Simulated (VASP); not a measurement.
# Li3Au (Fm-3m) in VASP: single point with PBEsol

Aim: the single point of Li3Au with PBEsol.

Program: VASP 6.6.1. These are calculated values, not measurements. Logs are shortened: lines on timing, memory, paths and dates and some standing lists are left out, and cuts for length are marked.

### 1 The cell of the first run

Symmetry: Fm-3m, No. 225, cubic system. Conventional cell: a = 6.218 Å, b = 6.218 Å, c = 6.218 Å, α = 90.00°, β = 90.00°, γ = 90.00°. Within 3.6 Å of Li (site symmetry -43m) lie 10 Li at 2.69 to 3.11 Å and 4 Au at 2.69 Å. Li (site symmetry m-3m) has 8 Li at 2.69 Å and 6 Au at 3.11 Å within 3.6 Å. Within 3.6 Å of Au (site symmetry m-3m) lie 14 Li at 2.69 to 3.11 Å.

### 2 Single point, PBEsol

POSCAR

```
Li3Au
1.0
    0.0000000000      3.1091867094      3.1091867094
    3.1091867094      0.0000000000      3.1091867094
    3.1091867094      3.1091867094      0.0000000000
Li Au
3 1
Direct
    0.2500000000      0.2500000000      0.2500000000
    0.7500000000      0.7500000000      0.7500000000
    0.5000000000      0.5000000000      0.5000000000
    0.0000000000      0.0000000000      0.0000000000
```

INCAR.step1

```
ALGO     = Normal         # electronic algorithm
EDIFF    = 1E-6           # SCF threshold, eV
ENCUT    = 520            # plane-wave cutoff, eV
GGA      = PS             # functional
ISIF     = 2              # what is computed and relaxed
ISMEAR   = 0              # smearing method
LASPH    = T              # aspherical terms in the spheres
LCHARG   = T              # write CHGCAR
LMAXMIX  = 4              # l up to which the mixer works
LREAL    = F              # projectors in reciprocal space
LWAVE    = F              # write WAVECAR
NBANDS   = 18             # bands
NELM     = 60             # most SCF steps
PREC     = Accurate       # precision mode
SIGMA    = 0.1            # smearing width, eV
```

KPOINTS.step1

```
k-points
0
Gamma
  12 12 12
```

INCAR.step2

```
ALGO     = Normal         # electronic algorithm
EDIFF    = 1E-6           # SCF threshold, eV
ENCUT    = 520            # plane-wave cutoff, eV
GGA      = PS             # functional
ICHARG   = 11             # starting density
ISIF     = 2              # what is computed and relaxed
ISMEAR   = -5             # smearing method
LASPH    = T              # aspherical terms in the spheres
LCHARG   = F              # write CHGCAR
LMAXMIX  = 4              # l up to which the mixer works
LORBIT   = 10             # projections on sites
LREAL    = F              # projectors in reciprocal space
LWAVE    = F              # write WAVECAR
NBANDS   = 18             # bands
NEDOS    = 2001           # points of the DOS
NELM     = 60             # most SCF steps
PREC     = Accurate       # precision mode
SIGMA    = 0.1            # smearing width, eV
```

KPOINTS.step2

```
k-points
0
Gamma
  18 18 18
```

Potentials or basis: VASP PAW PBE potentials, release 64 (Li_sv, Au).

The run is started by

```sh
cat potpaw_PBE.64/Li_sv/POTCAR potpaw_PBE.64/Au/POTCAR > POTCAR
cp INCAR.step1 INCAR
cp KPOINTS.step1 KPOINTS
mpirun -np 1 vasp_std > vasp.out
cp INCAR.step2 INCAR
cp KPOINTS.step2 KPOINTS
mpirun -np 1 vasp_std > vasp.out
```

OUTCAR:

```text
EDIFF = 1E-6
   ENCUT = 520
   GGA = PS
   ICHARG = 11
   ISIF = 2
   ISMEAR = -5
   LASPH = T
   LORBIT = 10
   LREAL = F
   NELM = 60
   PREC = Accurate

 ion  position               nearest neighbor table
   1  0.250  0.250  0.250-   4 2.69   4 2.69   4 2.69   4 2.69
   2  0.750  0.750  0.750-   4 2.69   4 2.69   4 2.69   4 2.69
   3  0.500  0.500  0.500-
   4  0.000  0.000  0.000-   2 2.69   2 2.69   1 2.69   2 2.69   1 2.69   1 2.69   2 2.69   1 2.69

  LATTYP: Found a face centered cubic cell.
 ALAT       =     6.2183734188

  Lattice vectors:

 A1 = (   0.0000000000,   3.1091867094,   3.1091867094)
 A2 = (   3.1091867094,   0.0000000000,   3.1091867094)
 A3 = (   3.1091867094,   3.1091867094,   0.0000000000)

Analysis of symmetry for initial positions (statically):
=====================================================================
 Subroutine PRICEL returns:
 Original cell was already a primitive cell.

 Routine SETGRP: Setting up the symmetry group for a
 face centered cubic supercell.

 Subroutine GETGRP returns: Found 48 space group operations
 (whereof 48 operations were pure point group operations)
 out of a pool of 48 trial point group operations.

The static configuration has the point symmetry O_h .

Analysis of symmetry for dynamics (positions and initial velocities):
=====================================================================
 Subroutine PRICEL returns:
 Original cell was already a primitive cell.

 Routine SETGRP: Setting up the symmetry group for a
 face centered cubic supercell.

 Subroutine GETGRP returns: Found 48 space group operations
 (whereof 48 operations were pure point group operations)
 out of a pool of 48 trial point group operations.

The dynamic configuration has the point symmetry O_h .

 Subroutine INISYM returns: Found 48 space group operations
 (whereof 48 operations are pure point group operations),
 and found     1 'primitive' translations

----------------------------------------------------------------------------------------

                                     Primitive cell

  volume of cell :      60.1133

  direct lattice vectors                    reciprocal lattice vectors
     0.000000000  3.109186709  3.109186709    -0.160813758  0.160813758  0.160813758
     3.109186709  0.000000000  3.109186709     0.160813758 -0.160813758  0.160813758
     3.109186709  3.109186709  0.000000000     0.160813758  0.160813758 -0.160813758

  length of vectors
     4.397054012  4.397054012  4.397054012     0.278537600  0.278537600  0.278537600
[... 93 lines left out ...]
   ISIF   =      2    stress and relaxation
   ISYM   =      2    0-nonsym 1-usesym 2-fastsym
   POTIM  = 0.5000    time-step for ionic-motion
   TEBEG  =    0.0;   TEEND  =   0.0 temperature during run
   PSTRESS=    0.0 pullay stress
   NELECT =      20.0000    total number of electrons
   NUPDOWN=      -1.0000    fix difference up-down
   EMIN   =  10.00;   EMAX   =-10.00  energy-range for DOS
   EFERMI =   0.00;   METHOD = LEGACY
   ISMEAR =    -5;   SIGMA  =   0.10  broadening in eV -4-tet -1-fermi 0-gaus
   EFERMI_NEDOS =   21; number of points for ismear=-14 and -15
   IALGO  =     38    algorithm
   IMIX   =      4    mixing-type and parameters
     AMIX     =   0.40;   BMIX     =  1.00
     AMIX_MAG =   1.60;   BMIX_MAG =  1.00
  volume/ion in A,a.u.               =      15.03       101.42
  Fermi-wavevector in a.u.,A,eV,Ry     =   1.134387  2.143681 17.508447  1.286835
  Thomas-Fermi vector in A             =   2.271091
   LORBIT       =     10    0 simple, 1 ext, 2 COOP (PROOUT), +10 PAW based schemes
   GGA     = PS    functional components
   LHFCALC =     F    Hartree Fock is set to
   AEXX    =    0.0000 exact exchange contribution
   IVDW    =     0    specifies the selected vdW correction
   LEPSILON=     F    determine dielectric tensor
   LRPA    =     F    only Hartree local field effects (RPA)
 non-spin polarized calculation
 Fermi weights with tetrahedron method with Bloechl corrections
  energy-cutoff  :      520.00
  volume of cell :       60.11
 maximum number of plane-waves:      1639
 NGX is ok and might be reduce to    36

 number of electron      20.0000023 magnetization

 Free energy of the ion-electron system (eV)
  ---------------------------------------------------
  ext. energy  EPLUGINS =         0.00000000
  ---------------------------------------------------
  free energy    TOTEN  =       -11.29875106 eV

  energy without entropy =      -11.29875106  energy(sigma->0) =      -11.29875106

 E-fermi :   3.7995     XC(G=0):  -9.3427

 val. band max:        3.8063379246   @ k =   0.5000   0.5000   0.0000
 cond. band min:       3.7889576239   @ k =  -0.2222   0.3333   0.1111
 fundamental gap:     -0.0173803008
 Fermi energy:         3.7995242554

 k-point     1 :       0.0000    0.0000    0.0000
  band No.  band energies     occupation
      1     -41.9009      2.00000
      2     -41.3243      2.00000
      3     -41.3087      2.00000
      4      -2.3079      2.00000
      5      -0.7899      2.00000
      6      -0.7899      2.00000
[... 481 lines left out ...]
      5      -0.7254      2.00000
      6      -0.7058      2.00000
[... 10 lines left out ...]
     17      11.1219      0.00000
     18      12.2727      0.00000

 [... further k-points ...]
[... 5 lines left out ...]
  --------------------------------------------------------------------------------------
  -------------------------------------------------------------------------------------
  Total       -0.0422515     -0.0422515     -0.0422515      0.0000000      0.0000000      0.0000000
  in kB       -1.1261127     -1.1261127     -1.1261127      0.0000000      0.0000000      0.0000000
  external PRESSURE =      -1.1261127 kB  Pullay stress =       0.0000000 kB

 VOLUME and BASIS-vectors are now :
 -----------------------------------------------------------------------------
  energy-cutoff  :      520.00
  volume of cell :       60.11
      direct lattice vectors                 reciprocal lattice vectors
     0.000000000  3.109186709  3.109186709    -0.160813758  0.160813758  0.160813758
     3.109186709  0.000000000  3.109186709     0.160813758 -0.160813758  0.160813758
     3.109186709  3.109186709  0.000000000     0.160813758  0.160813758 -0.160813758

 POSITION                                       TOTAL-FORCE (eV/Angst)
 -----------------------------------------------------------------------------------
      1.55459      1.55459      1.55459         0.000000      0.000000      0.000000
      4.66378      4.66378      4.66378        -0.000000     -0.000000     -0.000000
      3.10919      3.10919      3.10919        -0.000000     -0.000000     -0.000000
      0.00000      0.00000      0.00000        -0.000000     -0.000000     -0.000000
 -----------------------------------------------------------------------------------
    total drift:                               -0.000000      0.000000      0.000000

  FREE ENERGIE OF THE ION-ELECTRON SYSTEM (eV)
  ---------------------------------------------------
  free  energy   TOTEN  =       -11.2987510606 eV

  energy  without entropy=      -11.2987510606  energy(sigma->0) =      -11.29875106

 total charge

# of ion       s       p       d       tot
------------------------------------------
    1        2.039   0.068   0.000   2.107
    2        2.039   0.068   0.000   2.107
    3        2.032   0.054   0.000   2.087
    4        0.749   0.267   8.671   9.687
--------------------------------------------------
tot          6.860   0.457   8.671  15.988
```

OUTCAR.step1:

```text
EDIFF = 1E-6
   ENCUT = 520
   GGA = PS
   ISIF = 2
[... 734 lines left out ...]
      1.55459      1.55459      1.55459        -0.000000     -0.000000     -0.000000
      4.66378      4.66378      4.66378         0.000000      0.000000     -0.000000
      3.10919      3.10919      3.10919         0.000000     -0.000000      0.000000
      0.00000      0.00000      0.00000         0.000000     -0.000000      0.000000
 -----------------------------------------------------------------------------------
    total drift:                               -0.000000      0.000000      0.000000

  FREE ENERGIE OF THE ION-ELECTRON SYSTEM (eV)
  ---------------------------------------------------
  free  energy   TOTEN  =       -11.3014510780 eV

  energy  without entropy=      -11.2952396772  energy(sigma->0) =      -11.29834538
```

OSZICAR.step1:

```text
N       E                     dE             d eps       ncg     rms          rms(c)
DAV:   1     0.103725272110E+03    0.10373E+03   -0.90640E+03  2608   0.116E+03
DAV:   2     0.140130694690E-01   -0.10371E+03   -0.97977E+02  2826   0.261E+02
DAV:   3    -0.121515626771E+02   -0.12166E+02   -0.12025E+02  4860   0.528E+01
DAV:   4    -0.124014188004E+02   -0.24986E+00   -0.24935E+00  3206   0.116E+01
DAV:   5    -0.124082539905E+02   -0.68352E-02   -0.68340E-02  3780   0.147E+00    0.662E+00
DAV:   6    -0.113742274415E+02    0.10340E+01   -0.42349E+00  2724   0.149E+01    0.219E+00
DAV:   7    -0.113159622252E+02    0.58265E-01   -0.20978E-01  2766   0.342E+00    0.568E-01
DAV:   8    -0.113036481281E+02    0.12314E-01   -0.10077E-02  3434   0.666E-01    0.263E-01
DAV:   9    -0.113014261275E+02    0.22220E-02   -0.60041E-03  3900   0.474E-01    0.852E-02
DAV:  10    -0.113014574863E+02   -0.31359E-04   -0.29375E-04  3242   0.120E-01    0.213E-02
DAV:  11    -0.113014510696E+02    0.64167E-05   -0.34975E-05  3300   0.489E-02    0.486E-03
DAV:  12    -0.113014510780E+02   -0.83539E-08   -0.93939E-07  2588   0.824E-03
   1 F= -.11301451E+02 E0= -.11298345E+02  d E =-.621140E-02
```

Wall time 2.2 min (1 thread of AMD EPYC 9R45 (Zen 5), shared host); peak memory 0.31 GiB.

What came out:

* Valence electrons inside the program's atomic spheres: Li 2.11, 2.09 (each value once); Au 9.69

Levels at points of the mesh, in eV from the Fermi level:
```
           k point  band 8  band 9  band 10  band 11  band 12  band 13
(0.00, 0.00, 0.00)   -4.20   -4.20     4.05     4.05     4.05     5.97
(0.50, 0.00, 0.00)   -4.08   -3.66    -2.14     3.03     3.03     4.60
(0.50, 0.50, 0.00)   -4.04   -3.19    -1.40     0.01     0.01     4.02
```

Caveat: the cutoff is under 1.25 times the usual one of these potentials, so pressure, stress and relaxed cells hold a basis-set (Pulay) error; the PAW data sets were made with another functional, which shifts forces and pressure a little; spin-orbit coupling is left out, which moves the levels of the heavy elements; tetrahedron occupations give inexact forces and stress in metals.
